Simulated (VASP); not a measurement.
# As (Pm-3m) in VASP: notebook

One crystal, As, is run at these levels: PBE, PBEsol, r2SCAN; tasks: RPA correlation energy, equation of state, band structure.

Program: VASP 6.6.1. These are calculated values, not measurements. Logs are shortened: lines on timing, memory, paths and dates and some standing lists are left out, and cuts for length are marked.

## Step 1: The undisturbed crystal

It takes space group Pm-3m (No. 221, cubic). Conventional cell: a = 2.704 Å, b = 2.704 Å, c = 2.704 Å, α = 90.00°, β = 90.00°, γ = 90.00°. As (site symmetry m-3m) has 6 As at 2.70 Å as nearest neighbours.

This isn't the form of As at room conditions, which is rhombohedral.

## Step 2: RPA correlation energy, PBE (volume scaled by 0.96)

POSCAR

```
As
1.0
    2.6671410253      0.0000000000      0.0000000000
    0.0000000000      2.6671410253      0.0000000000
    0.0000000000      0.0000000000      2.6671410253
As
1
Direct
    0.5000000000      0.5000000000      0.5000000000
```

INCAR.step1

```
SYSTEM = As
ALGO = Normal
EDIFF = 1E-8
ENCUT = 400
GGA = PE
ISMEAR = 0
LASPH = .TRUE.
LCHARG = .FALSE.
LREAL = .FALSE.
LWAVE = .TRUE.
NELM = 100
PREC = Accurate
SIGMA = 0.05
```

INCAR.step2

```
SYSTEM = As
AEXX = 1.0
AGGAC = 0.0
ALDAC = 0.0
ALGO = EIGENVAL
EDIFF = 1E-8
ENCUT = 400
GGA = PE
ISMEAR = 0
ISTART = 1
LASPH = .TRUE.
LCHARG = .FALSE.
LHFCALC = .TRUE.
LREAL = .FALSE.
LWAVE = .FALSE.
NELM = 1
PREC = Accurate
PRECFOCK = Fast
SIGMA = 0.05
```

INCAR.step3

```
SYSTEM = As
ALGO = Exact
EDIFF = 1E-8
ENCUT = 400
GGA = PE
ISMEAR = 0
ISTART = 1
LASPH = .TRUE.
LCHARG = .FALSE.
LOPTICS = .TRUE.
LREAL = .FALSE.
LWAVE = .TRUE.
NBANDS = 360
NELM = 1
PREC = Accurate
SIGMA = 0.05
```

INCAR.step4

```
SYSTEM = As
ALGO = ACFDT
EDIFF = 1E-8
ENCUT = 400
ENCUTGW = 200
GGA = PE
ISMEAR = 0
ISTART = 1
LASPH = .TRUE.
LCHARG = .FALSE.
LREAL = .FALSE.
LWAVE = .FALSE.
NBANDS = 360
NELM = 100
NOMEGA = 12
PREC = Accurate
PRECFOCK = Fast
SIGMA = 0.05
```

KPOINTS

```
k-points
0
G
  4 4 4
  0 0 0
```

Potentials or basis: VASP PAW PBE potentials, release 64 (As_GW).

Command:

```bash
> cat potpaw_PBE.64/As_GW/POTCAR > POTCAR
> cp INCAR.step1 INCAR
> mpirun -np 1 vasp_std > vasp.out
> cp INCAR.step2 INCAR
> mpirun -np 1 vasp_std > vasp.out
> cp INCAR.step3 INCAR
> mpirun -np 1 vasp_std > vasp.out
> cp INCAR.step4 INCAR
> mpirun -np 1 vasp_std > vasp.out
```

OUTCAR:

```text
SYSTEM = As
   EDIFF = 1E-8
   ENCUT = 400
   ENCUTGW = 200
   GGA = PE
   ISMEAR = 0
   ISTART = 1
   LASPH = .TRUE.
   LREAL = .FALSE.
   NELM = 100
   PREC = Accurate
   PRECFOCK = Fast

 ion  position               nearest neighbor table
   1  0.500  0.500  0.500-

  LATTYP: Found a simple cubic cell.
 ALAT       =     2.6671410253

  Lattice vectors:

 A1 = (   2.6671410253,   0.0000000000,   0.0000000000)
 A2 = (   0.0000000000,   2.6671410253,   0.0000000000)
 A3 = (   0.0000000000,   0.0000000000,   2.6671410253)

Analysis of symmetry for initial positions (statically):
=====================================================================
 Subroutine PRICEL returns:
 Original cell was already a primitive cell.

 Routine SETGRP: Setting up the symmetry group for a
 simple cubic supercell.

 Subroutine GETGRP returns: Found 48 space group operations
 (whereof 48 operations were pure point group operations)
 out of a pool of 48 trial point group operations.

The static configuration has the point symmetry O_h .

Analysis of symmetry for dynamics (positions and initial velocities):
=====================================================================
 Subroutine PRICEL returns:
 Original cell was already a primitive cell.

 Routine SETGRP: Setting up the symmetry group for a
 simple cubic supercell.

 Subroutine GETGRP returns: Found 48 space group operations
 (whereof 48 operations were pure point group operations)
 out of a pool of 48 trial point group operations.

The dynamic configuration has the point symmetry O_h .

 Subroutine INISYM returns: Found 48 space group operations
 (whereof 48 operations are pure point group operations),
 and found     1 'primitive' translations

----------------------------------------------------------------------------------------

                                     Primitive cell

  volume of cell :      18.9731

  direct lattice vectors                    reciprocal lattice vectors
     2.667141025  0.000000000  0.000000000     0.374933305  0.000000000  0.000000000
     0.000000000  2.667141025  0.000000000     0.000000000  0.374933305  0.000000000
     0.000000000  0.000000000  2.667141025     0.000000000  0.000000000  0.374933305

  length of vectors
     2.667141025  2.667141025  2.667141025     0.374933305  0.374933305  0.374933305

  position of ions in fractional coordinates (direct lattice)
     0.500000000  0.500000000  0.500000000

  ion indices of the primitive-cell ions
   primitive index   ion index
                 1           1

----------------------------------------------------------------------------------------

 KPOINTS: k-points

Automatic generation of k-mesh.
 Grid dimensions read from file:
 generate k-points for:    4    4    4

 Generating k-lattice:

  Cartesian coordinates                     Fractional coordinates (reciprocal lattice)
     0.093733326  0.000000000  0.000000000     0.250000000  0.000000000  0.000000000
     0.000000000  0.093733326  0.000000000     0.000000000  0.250000000  0.000000000
     0.000000000  0.000000000  0.093733326     0.000000000  0.000000000  0.250000000

  Length of vectors
     0.093733326  0.093733326  0.093733326

  Shift w.r.t. Gamma in fractional coordinates (k-lattice)
     0.000000000  0.000000000  0.000000000

 Subroutine IBZKPT returns following result:
 ===========================================

 Found     10 irreducible k-points:

 Following reciprocal coordinates:
            Coordinates               Weight
  0.000000  0.000000  0.000000      1.000000
  0.250000  0.000000  0.000000      6.000000
  0.500000  0.000000  0.000000      3.000000
  0.250000  0.250000  0.000000     12.000000
  0.500000  0.250000  0.000000     12.000000
  0.500000  0.500000  0.000000      3.000000
  0.250000  0.250000  0.250000      8.000000
  0.500000  0.250000  0.250000     12.000000
  0.500000  0.500000  0.250000      6.000000
  0.500000  0.500000  0.500000      1.000000
   k-points           NKPTS =     10   k-points in BZ     NKDIM =     64   number of bands    NBANDS=    360
   number of dos      NEDOS =    301   number of ions     NIONS =      1
   total plane-waves  NPLWV =   5832
   dimension x,y,z NGX =    18 NGY =   18 NGZ =   18
   dimension x,y,z NGXF=    36 NGYF=   36 NGZF=   36
   ions per type =               1
   NGX,Y,Z   is equivalent  to a cutoff of  11.22, 11.22, 11.22 a.u.
   NGXF,Y,Z  is equivalent  to a cutoff of  22.44, 22.44, 22.44 a.u.
 SYSTEM =  As
   PREC   = accura    normal or accurate (medium, high low for compatibility)
   ISTART =      1    job   : 0-new  1-cont  2-samecut
   ICHARG =      0    charge: 1-file 2-atom 10-const
   ISPIN  =      1    spin polarized calculation?
   LNONCOLLINEAR =      F non collinear calculations
   LSORBIT =      F    spin-orbit coupling
   LASPH  =      T    aspherical Exc in radial PAW
   ENCUT  =  400.0 eV  29.40 Ry    5.42 a.u.   4.35  4.35  4.35*2*pi/ulx,y,z
   NELM   =    100;   NELMIN=  2; NELMDL=  0     # of ELM steps
   EDIFF  = 0.1E-07   stopping-criterion for ELM
   LREAL  =      F    real-space projection
   EDIFFG = 0.1E-06   stopping-criterion for IOM
   NSW    =      0    number of steps for IOM
   IBRION =     -1    ionic relax: 0-MD 1-quasi-New 2-CG
   NFREE  =      0    steps in history (QN), initial steepest desc. (CG)
   ISIF   =      0    stress and relaxation
   ISYM   =      3    0-nonsym 1-usesym 2-fastsym
   POTIM  = 0.5000    time-step for ionic-motion
   TEBEG  =    0.0;   TEEND  =   0.0 temperature during run
   PSTRESS=    0.0 pullay stress
   NELECT =       5.0000    total number of electrons
   NUPDOWN=      -1.0000    fix difference up-down
   EMIN   =  10.00;   EMAX   =-10.00  energy-range for DOS
   EFERMI =   0.00;   METHOD = LEGACY
   ISMEAR =     0;   SIGMA  =   0.05  broadening in eV -4-tet -1-fermi 0-gaus
   EFERMI_NEDOS =   21; number of points for ismear=-14 and -15
   IALGO  =     38    algorithm
   IMIX   =      4    mixing-type and parameters
     AMIX     =   0.40;   BMIX     =  1.00
     AMIX_MAG =   1.60;   BMIX_MAG =  1.00
  volume/ion in A,a.u.               =      18.97       128.04
  Fermi-wavevector in a.u.,A,eV,Ry     =   1.049588  1.983434 14.988653  1.101635
  Thomas-Fermi vector in A             =   2.184557
   LORBIT       =      0    0 simple, 1 ext, 2 COOP (PROOUT), +10 PAW based schemes
   GGA     = PE    functional components
   LHFCALC =     T    Hartree Fock is set to
   PRECFOCK=fast      Normal, Fast or Accurate (Low or Medium for compatibility)
   ENCUT4O =  -1.0   cutoff for four orbital integrals eV
   NKREDX  =     1    reduce k-point grid by
   NKREDY  =     1    reduce k-point grid by
   NKREDZ  =     1    reduce k-point grid by
   AEXX    =    1.0000 exact exchange contribution
   HFSCREEN=    0.0000 screening length (either q_TF or 0.3 A-1)
   HFSCREENC=   0.0000 screening length for correlation (either q_TF or 0.3 A-1)
   ENCUTFOCK=  -1.0 apply spherical cutoff to Coloumb kernel
   IVDW    =     0    specifies the selected vdW correction
   LEPSILON=     F    determine dielectric tensor
   LRPA    =     F    only Hartree local field effects (RPA)
   LRPAFORCE           =     F    calculate RPA forces
   ENCUTGW             = 200.0    cutoff for response function in eV
   ENCUTGWSOFT         = 160.0    soft cutoff for Coulomb kernel in GW response function in eV
   ENCUTLF             =  -1.0    cutoff for local field effects
   NELMGW              =     1    number of iterations in solving QP/BSE equation
   NELMHF              =     1    number of iterations in the inner HF iteration
   NKREDLFX            =     1    NKREDLFY  =   1   NKREDLFZ  =   1
 non-spin polarized calculation
 Gauss-broadening in eV      SIGMA  =   0.05
  energy-cutoff  :      400.00
  volume of cell :       18.97
 maximum number of plane-waves:       360
 NGX is ok and might be reduce to    18
  NGX = 10; NGY = 10; NGZ = 10
   NGX =  9   NGY =  9   NGZ =  9
 maximum number of plane-waves:       136

      cutoff energy     smooth cutoff   RPA   correlation   Hartree contr. to MP2
---------------------------------------------------------------------------------
            200.000           160.000       -8.3633208779      -39.2736669058
            190.476           152.381       -8.3387304005      -39.2481943865
            181.406           145.125       -8.3128875243      -39.2213741480
            172.768           138.214       -8.2862932221      -39.1937054164
            164.541           131.632       -8.2581462395      -39.1643358496
            156.705           125.364       -8.2272051342      -39.1319238994
            149.243           119.394       -8.1949653780      -39.0980113768
            142.136           113.709       -8.1628810114      -39.0640747887
  linear regression
  converged value                           -8.6612713589      -39.5854863921
```

Wall time 29 s (1 thread of Intel Xeon 6975P-C (Granite Rapids), shared host); peak memory 0.26 GiB.

Results:

```
Band gap on the k mesh, mean-field level : none (metal or under the smearing width)
RPA correlation energy                   : -8.661 eV/atom
RPA total energy per cell                : -16.758 eV
RPA correlation energy per cell          : -8.661 eV
```

Caveat: the k mesh is coarse (spacing up to 0.59 Å⁻¹), so the values aren't converged; the ground state has no gap, which makes the many-body step unreliable.

## Step 3: Equation of state, PBEsol, 19.17 Å³/atom

INCAR

```
PREC = Accurate
ENCUT = 900
EDIFF = 1E-8
ISMEAR = 0
SIGMA = 0.02
LREAL = False
LASPH = True
NELM = 100
ALGO = Normal
ISIF = 2
LWAVE = False
LCHARG = False
GGA = PS
ADDGRID = False
```

KPOINTS

```
Automatic mesh
0
Gamma
  9 9 9
```

POSCAR

```
As
1.0
    2.6763699605      0.0000000000      0.0000000000
    0.0000000000      2.6763699605      0.0000000000
    0.0000000000      0.0000000000      2.6763699605
As
1
Direct
    0.5000000000      0.5000000000      0.5000000000
```

Potentials or basis: VASP PAW PBE potentials, release 64 (As).

Command:

```bash
> cat potpaw_PBE.64/As/POTCAR > POTCAR
> mpirun -np 1 vasp_std > vasp.out
```

It took 20 s on 1 thread of AMD EPYC 7R13 (Zen 3), shared host; peak memory 0.12 GiB.

The run converged. Its results:

| Property | Result |
| --- | --- |
| Free energy | -5.0353 eV |
| Pressure | 1.0 GPa |
| Band gap on the k mesh | none (metal or under the smearing width) |

Caveat: the PAW data sets were made with another functional, which shifts forces and pressure a little.

## Step 4: Equation of state, PBEsol, 20.36 Å³/atom

INCAR is that of step 3.

KPOINTS is that of step 3.

POSCAR

```
As
1.0
    2.7304526116      0.0000000000      0.0000000000
    0.0000000000      2.7304526116      0.0000000000
    0.0000000000      0.0000000000      2.7304526116
As
1
Direct
    0.5000000000      0.5000000000      0.5000000000
```

Command:

```bash
> cat potpaw_PBE.64/As/POTCAR > POTCAR
> mpirun -np 1 vasp_std > vasp.out
```

It took 21 s on 1 thread of AMD EPYC 7R13 (Zen 3), shared host; peak memory 0.12 GiB.

The run converged. Its results:

```
Free energy            : -5.0235 eV
Pressure               : -4.0 GPa
Band gap on the k mesh : none (metal or under the smearing width)
```

Caveat: the PAW data sets were made with another functional, which shifts forces and pressure a little.

## Step 5: Equation of state, PBEsol, 19.17 Å³/atom

Changes to INCAR since step 4:

```diff
@@ -1,6 +1,6 @@
 PREC = Accurate
-ENCUT = 900
-EDIFF = 1E-8
+ENCUT = 200
+EDIFF = 1E-6
 ISMEAR = 0
-SIGMA = 0.02
+SIGMA = 0.05
 LREAL = False
```

KPOINTS

```
Automatic mesh
0
Gamma
  2 2 2
```

POSCAR

```
As
1.0
    2.6763699605      0.0000000000      0.0000000000
    0.0000000000      2.6763699605      0.0000000000
    0.0000000000      0.0000000000      2.6763699605
As
1
Direct
    0.5000000000      0.5000000000      0.5000000000
```

Command:

```bash
> cat potpaw_PBE.64/As/POTCAR > POTCAR
> mpirun -np 1 vasp_std > vasp.out
```

It used 1.5 s of CPU time on 1 thread of AMD EPYC 7R13 Processor (Zen 3) (shared host), which was overloaded at the time.

The run converged, but a check on its numbers failed (symmetry, net force, bounds or a known fault of this set-up), so they aren't taken as properties of the crystal.

Caveat: the k mesh is coarse (spacing up to 1.17 Å⁻¹), so the values aren't converged; the cutoff lies under the usual one of these potentials, so the numbers hold a large basis-set error; the PAW data sets were made with another functional, which shifts forces and pressure a little.

## Step 6: Equation of state, PBEsol, 20.36 Å³/atom

INCAR is that of step 5.

KPOINTS is that of step 5.

POSCAR

```
As
1.0
    2.7304526116      0.0000000000      0.0000000000
    0.0000000000      2.7304526116      0.0000000000
    0.0000000000      0.0000000000      2.7304526116
As
1
Direct
    0.5000000000      0.5000000000      0.5000000000
```

Potentials or basis: VASP PAW PBE potentials, release 64 (As).

Command:

```bash
> cat potpaw_PBE.64/As/POTCAR > POTCAR
> mpirun -np 1 vasp_std > vasp.out
```

Run time: 7.2 s. Hardware: 1 thread of AMD EPYC 7R13 (Zen 3), shared host; peak memory 0.07 GiB.

The run converged, but a check on its numbers failed (symmetry, net force, bounds or a known fault of this set-up), so they aren't taken as properties of the crystal.

Caveat: the k mesh is coarse (spacing up to 1.15 Å⁻¹), so the values aren't converged; the cutoff lies under the usual one of these potentials, so the numbers hold a large basis-set error; the PAW data sets were made with another functional, which shifts forces and pressure a little.

## Step 7: Equation of state, PBEsol, 19.17 Å³/atom

Changes to INCAR since step 6:

```diff
@@ -1,3 +1,3 @@
 PREC = Accurate
-ENCUT = 200
+ENCUT = 250
 EDIFF = 1E-6
```

KPOINTS is that of step 6.

POSCAR

```
As
1.0
    2.6763699605      0.0000000000      0.0000000000
    0.0000000000      2.6763699605      0.0000000000
    0.0000000000      0.0000000000      2.6763699605
As
1
Direct
    0.5000000000      0.5000000000      0.5000000000
```

Command:

```bash
> cat potpaw_PBE.64/As/POTCAR > POTCAR
> mpirun -np 1 vasp_std > vasp.out
```

Run time: 7.2 s. Hardware: 1 thread of AMD EPYC 7R13 (Zen 3), shared host; peak memory 0.07 GiB.

The run converged, but some of its settings lie outside the range that counts as converged, so its numbers aren't taken as properties of the crystal.

Results:

| Property | Result |
| --- | --- |
| Free energy | -7.3120 eV |
| Pressure | 0.7 GPa |
| Band gap on the k mesh | none (metal or under the smearing width) |

Caveat: the k mesh is coarse (spacing up to 1.17 Å⁻¹), so the values aren't converged; the cutoff is under 1.25 times the usual one of these potentials, so pressure, stress and relaxed cells hold a basis-set (Pulay) error; the PAW data sets were made with another functional, which shifts forces and pressure a little.

## Step 8: Equation of state, PBEsol, 20.36 Å³/atom

INCAR is that of step 7.

KPOINTS is that of step 7.

POSCAR

```
As
1.0
    2.7304526116      0.0000000000      0.0000000000
    0.0000000000      2.7304526116      0.0000000000
    0.0000000000      0.0000000000      2.7304526116
As
1
Direct
    0.5000000000      0.5000000000      0.5000000000
```

Command:

```bash
> cat potpaw_PBE.64/As/POTCAR > POTCAR
> mpirun -np 1 vasp_std > vasp.out
```

It used 1.6 s of CPU time on 1 thread of AMD EPYC 7R13 Processor (Zen 3) (shared host), which was overloaded at the time.

These settings aren't checked as converged: the numbers below hold their error.

Results:

* Free energy: -7.2879 eV
* Pressure: -6.8 GPa
* Band gap on the k mesh: none (metal or under the smearing width)

Caveat: the k mesh is coarse (spacing up to 1.15 Å⁻¹), so the values aren't converged; the cutoff is under 1.25 times the usual one of these potentials, so pressure, stress and relaxed cells hold a basis-set (Pulay) error; the PAW data sets were made with another functional, which shifts forces and pressure a little.

## Step 9: Equation of state, PBEsol, 19.17 Å³/atom

Changes to INCAR since step 8:

```diff
@@ -1,3 +1,3 @@
 PREC = Accurate
-ENCUT = 250
+ENCUT = 300
 EDIFF = 1E-6
```

KPOINTS is that of step 8.

POSCAR

```
As
1.0
    2.6763699605      0.0000000000      0.0000000000
    0.0000000000      2.6763699605      0.0000000000
    0.0000000000      0.0000000000      2.6763699605
As
1
Direct
    0.5000000000      0.5000000000      0.5000000000
```

Potentials or basis: VASP PAW PBE potentials, release 64 (As).

Command:

```bash
> cat potpaw_PBE.64/As/POTCAR > POTCAR
> mpirun -np 1 vasp_std > vasp.out
```

It used 1.8 s of CPU time on 1 thread of AMD EPYC 7R13 Processor (Zen 3), on a shared host, which was overloaded at the time.

The run converged, but some of its settings lie outside the range that counts as converged, so its numbers aren't taken as properties of the crystal.

What came out:

```
Free energy            : -7.3122 eV
Pressure               : 0.7 GPa
Band gap on the k mesh : none (metal or under the smearing width)
```

Caveat: the k mesh is coarse (spacing up to 1.17 Å⁻¹), so the values aren't converged; the PAW data sets were made with another functional, which shifts forces and pressure a little.

## Step 10: Equation of state, PBEsol, 20.36 Å³/atom

INCAR is that of step 9.

KPOINTS is that of step 9.

POSCAR

```
As
1.0
    2.7304526116      0.0000000000      0.0000000000
    0.0000000000      2.7304526116      0.0000000000
    0.0000000000      0.0000000000      2.7304526116
As
1
Direct
    0.5000000000      0.5000000000      0.5000000000
```

Command:

```bash
> cat potpaw_PBE.64/As/POTCAR > POTCAR
> mpirun -np 1 vasp_std > vasp.out
```

It took 7.8 s on 1 thread of AMD EPYC 7R13 (Zen 3), shared host; peak memory 0.07 GiB.

The run converged, but some of its settings lie outside the range that counts as converged, so its numbers aren't taken as properties of the crystal.

Results:

| Quantity | Value |
| --- | --- |
| Free energy | -7.2888 eV |
| Pressure | -6.7 GPa |
| Band gap on the k mesh | none (metal or under the smearing width) |

Caveat: the k mesh is coarse (spacing up to 1.15 Å⁻¹), so the values aren't converged; the PAW data sets were made with another functional, which shifts forces and pressure a little.

## Step 11: Equation of state, PBEsol, 19.17 Å³/atom

Changes to INCAR since step 10:

```diff
@@ -1,3 +1,3 @@
 PREC = Accurate
-ENCUT = 300
+ENCUT = 400
 EDIFF = 1E-6
```

KPOINTS is that of step 10.

POSCAR

```
As
1.0
    2.6763699605      0.0000000000      0.0000000000
    0.0000000000      2.6763699605      0.0000000000
    0.0000000000      0.0000000000      2.6763699605
As
1
Direct
    0.5000000000      0.5000000000      0.5000000000
```

Command:

```bash
> cat potpaw_PBE.64/As/POTCAR > POTCAR
> mpirun -np 1 vasp_std > vasp.out
```

It used 1.9 s of CPU time on 1 thread of AMD EPYC 7R13 Processor (Zen 3) (shared host), which was overloaded at the time.

These settings aren't checked as converged: the numbers below hold their error.

Results:

```yaml
Free_energy: -7.3125 eV
Pressure: 0.7 GPa
Band_gap_on_the_k_mesh: none (metal or under the smearing width)
```

Caveat: the k mesh is coarse (spacing up to 1.17 Å⁻¹), so the values aren't converged; the PAW data sets were made with another functional, which shifts forces and pressure a little.

(Continued in part 2 of 7.)
